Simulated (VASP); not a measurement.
# Settings for MgS: self-consistent run

MgS, slab, 10 atoms in the cell. AM05; PAW potentials Mg, S (PBE set). VASP 6.6.1.

Wanted: energy within 1 meV/atom.

What the run is for: comparing ways to reach the ground state; Accuracy asked: standard.

POSCAR:
```
MgS
1.0
    3.6792887145      0.0000000000      0.0000000000
    0.0000000000      3.6792887145      0.0000000000
    0.0000000000      0.0000000000     25.4066000000
Mg S
5 5
Direct
    0.5000000000      0.5000000000      0.2951988853
    0.0000000000      0.0000000000      0.3975994427
    0.5000000000      0.5000000000      0.5000000000
    0.0000000000      0.0000000000      0.6024005573
    0.5000000000      0.5000000000      0.7048011147
    0.0000000000      0.0000000000      0.2951988853
    0.5000000000      0.5000000000      0.3975994427
    0.0000000000      0.0000000000      0.5000000000
    0.5000000000      0.5000000000      0.6024005573
    0.0000000000      0.0000000000      0.7048011147
```

## Way to the ground state (with a PBE run first, the time holds both)

| Way to the ground state (with a PBE run first, the time holds both) | Energy less reference (meV/atom) | Time (s) |
|---|---|---|
| plain run (ALGO Normal) | crashed | 76 |
| PBE orbitals, then all bands at once (ALGO All, ISEARCH 1) | 0.0 | 207 |
| PBE orbitals, then ALGO Normal | crashed | 88 |
| ALGO Fast | no result | 290 |
| all bands at once from scratch | 0.0 | 374 |
| PBE orbitals, then damped steps (TIME 0.2) | no result | 194 |
| PBE orbitals, then damped steps (TIME 0.5) | no result | 206 |
| linear mixing | crashed | 67 |
| slow linear mixing | crashed | 247 |
| more empty bands | crashed | 147 |

Chosen: PBE orbitals, then all bands at once (ALGO All, ISEARCH 1), the fastest of those that stay within the tolerance.

VASP's message at the runs that stop: ERROR FEXCP: supplied Exchange-correletion table is too small, maximal index : 4239.

VASP's message at the runs that stop: EDDAV: Call to ZHEGV failed. Returncode = 7 1 8.

## The input

INCAR.step1:
```
SYSTEM = MgS
LDIPOL   = .TRUE.       
IDIPOL   = 3            
DIPOL    = 0.5 0.5 0.500
ISMEAR   = 0              ! smearing method
SIGMA    = 0.03           ! smearing width, eV
LWAVE    = .TRUE.         ! write WAVECAR
LCHARG   = .TRUE.         ! write CHGCAR
ISIF     = 0              ! what is computed and relaxed
NELM     = 100            ! most SCF steps
ALGO     = Normal         ! electronic algorithm
PREC     = Accurate       ! precision mode
LASPH    = .TRUE.         ! aspherical terms in the spheres
LREAL    = .FALSE.        ! projectors in reciprocal space
EDIFF    = 1E-5           ! SCF threshold, eV
GGA_COMPAT= .FALSE.      
ENCUT    = 400            ! plane-wave cutoff, eV
EFERMI   = MIDGAP       
NELMDL   = -8           
GGA      = PE             ! functional
```

INCAR.step2, as INCAR.step1 but for:
```
- LWAVE = .TRUE.
- LCHARG = .TRUE.
- ALGO = Normal
- EDIFF = 1E-5
- GGA = PE
+ GGA = AM
+ LWAVE = .FALSE.
+ LCHARG = .FALSE.
+ ALGO = All
+ EDIFF = 1E-6
+ ISTART = 1
+ ISEARCH = 1
```

KPOINTS:
```
k-points
0
Gamma
  5 5 1
```

Commands (each step's output is kept before the next begins):
```
cat potpaw_PBE.64/Mg/POTCAR potpaw_PBE.64/S/POTCAR > POTCAR
cp INCAR.step1 INCAR
mpirun -np 1 vasp_std > vasp.out
cp INCAR.step2 INCAR
mpirun -np 1 vasp_std > vasp.out
```

Limits: AM05 has spurious low states in the vacuum, which this run leaves empty, so it isn't the lowest filling of the levels.

The chosen input took VASP 6.6.1 207 s on 1 core (Intel Xeon 6975P-C (Granite Rapids)), a shared host.
